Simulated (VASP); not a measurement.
# Sn3Bi (Pm-3m) in VASP: single point with PBEsol+D4

Aim: the single point of Sn3Bi with PBEsol+D4.

Everything below comes from runs of VASP 6.6.1. Logs are shortened: lines on timing, memory, paths and dates and some standing lists are left out, and cuts for length are marked.

**1. The cell of the first run**

The structure is cubic, space group Pm-3m (No. 221). Conventional cell: a = 4.893 Å, b = 4.893 Å, c = 4.893 Å, α = 90.00°, β = 90.00°, γ = 90.00°. Within 4.5 Å of Sn (site symmetry 4/mmm) lie 8 Sn at 3.46 Å and 4 Bi at 3.46 Å. Within 4.5 Å of Bi (site symmetry m-3m) lie 12 Sn at 3.46 Å.

**2. Single point, PBEsol+D4**

The input, INCAR:

```
SYSTEM = Sn3Bi
ALGO = Normal ; EDIFF = 1E-6
ENCUT = 500 ; GGA = PS
GGA_COMPAT = .False. ; ISIF = 2
ISMEAR = -1 ; IVDW = 13
LASPH = .True. ; LCHARG = .True.
LELF = .True. ; LREAL = .False.
LVHAR = .True. ; LWAVE = .False.
NBANDS = 36 ; NELM = 120
PREC = Accurate ; SIGMA = 0.15
```

The input, KPOINTS:

```
k-points
0
Gamma
  2 2 2
  0 0 0
```

The input, POSCAR:

```
Sn3Bi
1.0
    4.8927450000      0.0000000000      0.0000000000
    0.0000000000      4.8927450000      0.0000000000
    0.0000000000      0.0000000000      4.8927450000
Sn Bi
3 1
Direct
    0.0000000000      0.5000000000      0.5000000000
    0.5000000000      0.0000000000      0.5000000000
    0.5000000000      0.5000000000      0.0000000000
    0.0000000000      0.0000000000      0.0000000000
```

Potentials or basis: VASP PAW PBE potentials, release 64 (Sn_d, Bi_d).

On the command line:

```bash
> cat potpaw_PBE.64/Sn_d/POTCAR potpaw_PBE.64/Bi_d/POTCAR > POTCAR
> mpirun -np 1 vasp_std > vasp.out
```

OUTCAR:

```text
SYSTEM = Sn3Bi
   EDIFF = 1E-6
   ENCUT = 500
   GGA = PS
   ISIF = 2
   ISMEAR = -1
   IVDW = 13
   LASPH = .True.
   LREAL = .False.
   NELM = 120
   PREC = Accurate

 ion  position               nearest neighbor table
   1  0.000  0.500  0.500-   2 3.46   3 3.46   4 3.46   3 3.46   4 3.46   2 3.46   4 3.46   4 3.46
                             2 3.46   3 3.46   3 3.46   2 3.46
   2  0.500  0.000  0.500-   1 3.46   3 3.46   4 3.46   3 3.46   4 3.46   1 3.46   3 3.46   3 3.46
                             1 3.46   4 3.46   4 3.46   1 3.46
   3  0.500  0.500  0.000-   1 3.46   2 3.46   4 3.46   1 3.46   2 3.46   2 3.46   4 3.46   2 3.46
                             1 3.46   4 3.46   1 3.46   4 3.46
   4  0.000  0.000  0.000-   1 3.46   2 3.46   3 3.46   1 3.46   2 3.46   1 3.46   3 3.46   1 3.46
                             2 3.46   3 3.46   2 3.46   3 3.46

  LATTYP: Found a simple cubic cell.
 ALAT       =     4.8927450000

  Lattice vectors:

 A1 = (   4.8927450000,   0.0000000000,   0.0000000000)
 A2 = (   0.0000000000,   4.8927450000,   0.0000000000)
 A3 = (   0.0000000000,   0.0000000000,   4.8927450000)

Analysis of symmetry for initial positions (statically):
=====================================================================
 Subroutine PRICEL returns:
 Original cell was already a primitive cell.

 Routine SETGRP: Setting up the symmetry group for a
 simple cubic supercell.

 Subroutine GETGRP returns: Found 48 space group operations
 (whereof 48 operations were pure point group operations)
 out of a pool of 48 trial point group operations.

The static configuration has the point symmetry O_h .

Analysis of symmetry for dynamics (positions and initial velocities):
=====================================================================
 Subroutine PRICEL returns:
 Original cell was already a primitive cell.

 Routine SETGRP: Setting up the symmetry group for a
 simple cubic supercell.

 Subroutine GETGRP returns: Found 48 space group operations
 (whereof 48 operations were pure point group operations)
 out of a pool of 48 trial point group operations.

The dynamic configuration has the point symmetry O_h .

 Subroutine INISYM returns: Found 48 space group operations
 (whereof 48 operations are pure point group operations),
 and found     1 'primitive' translations

----------------------------------------------------------------------------------------

                                     Primitive cell

  volume of cell :     117.1272

  direct lattice vectors                    reciprocal lattice vectors
     4.892745000  0.000000000  0.000000000     0.204384246  0.000000000  0.000000000
     0.000000000  4.892745000  0.000000000     0.000000000  0.204384246  0.000000000
     0.000000000  0.000000000  4.892745000     0.000000000  0.000000000  0.204384246

  length of vectors
     4.892745000  4.892745000  4.892745000     0.204384246  0.204384246  0.204384246

  position of ions in fractional coordinates (direct lattice)
     0.000000000  0.500000000  0.500000000
     0.500000000  0.000000000  0.500000000
     0.500000000  0.500000000  0.000000000
     0.000000000  0.000000000  0.000000000

  ion indices of the primitive-cell ions
   primitive index   ion index
                 1           1
                 2           2
                 3           3
                 4           4

----------------------------------------------------------------------------------------

 KPOINTS: k-points

Automatic generation of k-mesh.
 Grid dimensions read from file:
 generate k-points for:    2    2    2

 Generating k-lattice:

  Cartesian coordinates                     Fractional coordinates (reciprocal lattice)
     0.102192123  0.000000000  0.000000000     0.500000000  0.000000000  0.000000000
     0.000000000  0.102192123  0.000000000     0.000000000  0.500000000  0.000000000
     0.000000000  0.000000000  0.102192123     0.000000000  0.000000000  0.500000000

  Length of vectors
     0.102192123  0.102192123  0.102192123

  Shift w.r.t. Gamma in fractional coordinates (k-lattice)
     0.000000000  0.000000000  0.000000000

 Subroutine IBZKPT returns following result:
 ===========================================

 Found      4 irreducible k-points:

 Following reciprocal coordinates:
            Coordinates               Weight
  0.000000  0.000000  0.000000      1.000000
  0.500000  0.000000  0.000000      3.000000
  0.500000  0.500000  0.000000      3.000000
  0.500000  0.500000  0.500000      1.000000
   k-points           NKPTS =      4   k-points in BZ     NKDIM =      4   number of bands    NBANDS=     36
   number of dos      NEDOS =    301   number of ions     NIONS =      4
   total plane-waves  NPLWV =  46656
   dimension x,y,z NGX =    36 NGY =   36 NGZ =   36
   dimension x,y,z NGXF=    72 NGYF=   72 NGZF=   72
   ions per type =               3   1
   NGX,Y,Z   is equivalent  to a cutoff of  12.23, 12.23, 12.23 a.u.
   NGXF,Y,Z  is equivalent  to a cutoff of  24.46, 24.46, 24.46 a.u.
 SYSTEM =  Sn3Bi
   PREC   = accura    normal or accurate (medium, high low for compatibility)
   ISTART =      0    job   : 0-new  1-cont  2-samecut
   ICHARG =      2    charge: 1-file 2-atom 10-const
   ISPIN  =      1    spin polarized calculation?
   LNONCOLLINEAR =      F non collinear calculations
   LSORBIT =      F    spin-orbit coupling
   LASPH  =      T    aspherical Exc in radial PAW
   ENCUT  =  500.0 eV  36.75 Ry    6.06 a.u.   8.92  8.92  8.92*2*pi/ulx,y,z
   NELM   =    120;   NELMIN=  2; NELMDL= -5     # of ELM steps
   EDIFF  = 0.1E-05   stopping-criterion for ELM
   LREAL  =      F    real-space projection
   EDIFFG = 0.1E-04   stopping-criterion for IOM
   NSW    =      0    number of steps for IOM
   IBRION =     -1    ionic relax: 0-MD 1-quasi-New 2-CG
   NFREE  =      0    steps in history (QN), initial steepest desc. (CG)
   ISIF   =      2    stress and relaxation
   ISYM   =      2    0-nonsym 1-usesym 2-fastsym
   POTIM  = 0.5000    time-step for ionic-motion
   TEBEG  =    0.0;   TEEND  =   0.0 temperature during run
   PSTRESS=    0.0 pullay stress
   NELECT =      57.0000    total number of electrons
   NUPDOWN=      -1.0000    fix difference up-down
   EMIN   =  10.00;   EMAX   =-10.00  energy-range for DOS
   EFERMI =   0.00;   METHOD = LEGACY
   ISMEAR =    -1;   SIGMA  =   0.15  broadening in eV -4-tet -1-fermi 0-gaus
   EFERMI_NEDOS =   21; number of points for ismear=-14 and -15
   IALGO  =     38    algorithm
   IMIX   =      4    mixing-type and parameters
     AMIX     =   0.40;   BMIX     =  1.00
     AMIX_MAG =   1.60;   BMIX_MAG =  1.00
  volume/ion in A,a.u.               =      29.28       197.60
  Fermi-wavevector in a.u.,A,eV,Ry     =   1.287698  2.433396 22.560704  1.658165
  Thomas-Fermi vector in A             =   2.419696
   LORBIT       =      0    0 simple, 1 ext, 2 COOP (PROOUT), +10 PAW based schemes
   GGA     = PS    functional components
   LHFCALC =     F    Hartree Fock is set to
   AEXX    =    0.0000 exact exchange contribution
   IVDW    =    13    specifies the selected vdW correction
   LEPSILON=     F    determine dielectric tensor
   LRPA    =     F    only Hartree local field effects (RPA)
 non-spin polarized calculation
  energy-cutoff  :      500.00
  volume of cell :      117.13
 maximum number of plane-waves:      3016
 NGX is ok and might be reduce to    36
   NGX = 17   NGY = 17   NGZ = 17

 number of electron      56.9999986 magnetization

 Free energy of the ion-electron system (eV)
  ---------------------------------------------------
  ext. energy  EPLUGINS =         0.00000000
  ---------------------------------------------------
  free energy    TOTEN  =       -16.34743714 eV

  energy without entropy =      -16.08087465  energy(sigma->0) =      -16.21415590

 E-fermi :   6.9951     XC(G=0): -10.2986

 val. band max:        6.9199199232   @ k =   0.5000   0.0000   0.0000
 cond. band min:       7.2583541365   @ k =   0.5000   0.0000   0.0000
 fundamental gap:      0.3384342133
 Fermi energy:         6.9950886368

 k-point     1 :       0.0000    0.0000    0.0000
  band No.  band energies     occupation
      1     -14.9723      2.00000
      2     -14.9723      2.00000
      3     -14.9723      2.00000
      4     -14.9651      2.00000
      5     -14.9651      2.00000
      6     -14.1144      2.00000
      7     -14.1144      2.00000
      8     -14.1144      2.00000
      9     -14.0879      2.00000
     10     -14.0694      2.00000
     11     -14.0694      2.00000
     12     -14.0202      2.00000
     13     -14.0202      2.00000
     14     -14.0202      2.00000
     15     -13.9763      2.00000
     16     -13.9763      2.00000
     17     -13.9737      2.00000
     18     -13.9377      2.00000
     19     -13.9377      2.00000
     20     -13.9377      2.00000
     21      -4.4920      2.00000
     22      -0.1644      2.00000
     23       2.3341      2.00000
     24       2.3341      2.00000
     25       3.7645      2.00000
     26       3.7645      2.00000
     27       3.7645      2.00000
     28       8.8599      0.00001
     29       8.8599      0.00001
     30       8.8599      0.00001
     31       9.2350      0.00000
     32       9.2350      0.00000
     33       9.2350      0.00000
     34      12.0145      0.00000
     35      12.5406      0.00000
     36      12.5406      0.00000

 k-point     2 :       0.5000    0.0000    0.0000
  band No.  band energies     occupation
      1     -14.9712      2.00000
      2     -14.9626      2.00000
      3     -14.9626      2.00000
      4     -14.9616      2.00000
      5     -14.9569      2.00000
      6     -14.1108      2.00000
      7     -14.0713      2.00000
      8     -14.0515      2.00000
      9     -14.0515      2.00000
     10     -14.0491      2.00000
     11     -14.0375      2.00000
     12     -14.0257      2.00000
     13     -14.0257      2.00000
     14     -14.0249      2.00000
     15     -14.0137      2.00000
     16     -14.0137      2.00000
     17     -14.0106      2.00000
     18     -14.0048      2.00000
     19     -13.9779      2.00000
     20     -13.9377      2.00000
     21      -3.7269      2.00000
     22      -1.7441      2.00000
     23       1.0912      2.00000
     24       2.6072      2.00000
     25       5.3147      1.99997
     26       5.3147      1.99997
     27       5.7680      1.99944
     28       5.7680      1.99944
     29       6.9199      1.24545
     30       7.2584      0.29481
     31       9.5544      0.00000
     32       9.7865      0.00000
     33      10.6000      0.00000
     34      10.6000      0.00000
     35      11.0516      0.00000
     36      11.0516      0.00000

 k-point     3 :       0.5000    0.5000    0.0000
  band No.  band energies     occupation
      1     -14.9674      2.00000
      2     -14.9627      2.00000
      3     -14.9627      2.00000
      4     -14.9606      2.00000
      5     -14.9531      2.00000
      6     -14.0778      2.00000
      7     -14.0778      2.00000
      8     -14.0609      2.00000
      9     -14.0478      2.00000
     10     -14.0378      2.00000
     11     -14.0350      2.00000
     12     -14.0253      2.00000
     13     -14.0253      2.00000
     14     -14.0169      2.00000
     15     -14.0168      2.00000
     16     -14.0168      2.00000
     17     -14.0095      2.00000
     18     -14.0043      2.00000
     19     -13.9813      2.00000
     20     -13.9813      2.00000
     21      -3.2185      2.00000
     22      -0.2380      2.00000
     23      -0.2380      2.00000
     24      -0.1411      2.00000
     25       5.7537      1.99949
     26       6.2652      1.98471
     27       6.2652      1.98471
     28       6.6310      1.83776
     29       6.7118      1.73713
     30       7.4631      0.08457
     31       7.4662      0.08294
     32       7.4662      0.08294
     33      11.9198      0.00000
     34      11.9198      0.00000
     35      12.3882      0.00000
     36      12.3956      0.00000

 k-point     4 :       0.5000    0.5000    0.5000
  band No.  band energies     occupation
      1     -14.9685      2.00000
      2     -14.9685      2.00000
      3     -14.9685      2.00000
      4     -14.9577      2.00000
      5     -14.9577      2.00000
      6     -14.0890      2.00000
      7     -14.0798      2.00000
      8     -14.0798      2.00000
      9     -14.0798      2.00000
     10     -14.0689      2.00000
     11     -14.0689      2.00000
     12     -14.0689      2.00000
     13     -14.0117      2.00000
     14     -14.0117      2.00000
     15     -13.9858      2.00000
     16     -13.9858      2.00000
     17     -13.9858      2.00000
     18     -13.9594      2.00000
     19     -13.9594      2.00000
     20     -13.9594      2.00000
     21      -2.8961      2.00000
     22       0.6373      2.00000
     23       0.6373      2.00000
     24       0.6373      2.00000
     25       2.7798      2.00000
     26       2.7798      2.00000
     27       2.7798      2.00000
     28       3.0976      2.00000
     29      12.0304      0.00000
     30      12.0304      0.00000
     31      12.0304      0.00000
     32      12.6051      0.00000
     33      12.6051      0.00000
     34      12.6051      0.00000
     35      12.7006      0.00000
     36      12.7006      0.00000

------------------------ aborting loop because EDIFF is reached ----------------------------------------

  DFT-D4 for vdW energy calculation

  Edisp (eV):   -1.01744

  FORCE on cell =-STRESS in cart. coord.  units (eV):
  Direction    XX          YY          ZZ          XY          YZ          ZX
  --------------------------------------------------------------------------------------
  -------------------------------------------------------------------------------------
  Total      -2.01404    -2.01404    -2.01404    -0.00000     0.00000     0.00000
  in kB     -27.54991   -27.54991   -27.54991    -0.00000     0.00000     0.00000
  external pressure =      -27.55 kB  Pullay stress =        0.00 kB

 VOLUME and BASIS-vectors are now :
 -----------------------------------------------------------------------------
  energy-cutoff  :      500.00
  volume of cell :      117.13
      direct lattice vectors                 reciprocal lattice vectors
     4.892745000  0.000000000  0.000000000     0.204384246  0.000000000  0.000000000
     0.000000000  4.892745000  0.000000000     0.000000000  0.204384246  0.000000000
     0.000000000  0.000000000  4.892745000     0.000000000  0.000000000  0.204384246

 POSITION                                       TOTAL-FORCE (eV/Angst)
 -----------------------------------------------------------------------------------
      0.00000      2.44637      2.44637         0.000000      0.000000      0.000000
      2.44637      0.00000      2.44637         0.000000      0.000000      0.000000
      2.44637      2.44637      0.00000         0.000000      0.000000      0.000000
      0.00000      0.00000      0.00000         0.000000      0.000000      0.000000
 -----------------------------------------------------------------------------------
    total drift:                                0.000000      0.000000      0.000000

  FREE ENERGIE OF THE ION-ELECTRON SYSTEM (eV)
  ---------------------------------------------------
  free  energy   TOTEN  =       -17.3648756653 eV

  energy  without entropy=      -17.0983131748  energy(sigma->0) =      -17.23159442
```

Wall time 23 s (1 thread of Intel Xeon 8481C, shared host); peak memory 0.2 GiB.

Results:

```yaml
Free_energy: -17.3649 eV
Pressure: -2.8 GPa
Band_gap_on_the_k_mesh: zero (an odd number of electrons rules out a gap without spin polarisation)
Dispersion_energy_per_atom: -0.254 eV
```

Caveat: the k points lie up to 0.64 Å⁻¹ apart, too coarse for converged energies and pressures of a metal; the PAW data sets were made with another functional, which shifts forces and pressure a little; spin-orbit coupling is left out, which moves the levels of the heavy elements.

The gap in the log of VASP goes by the Fermi energy; the results here count the filled bands.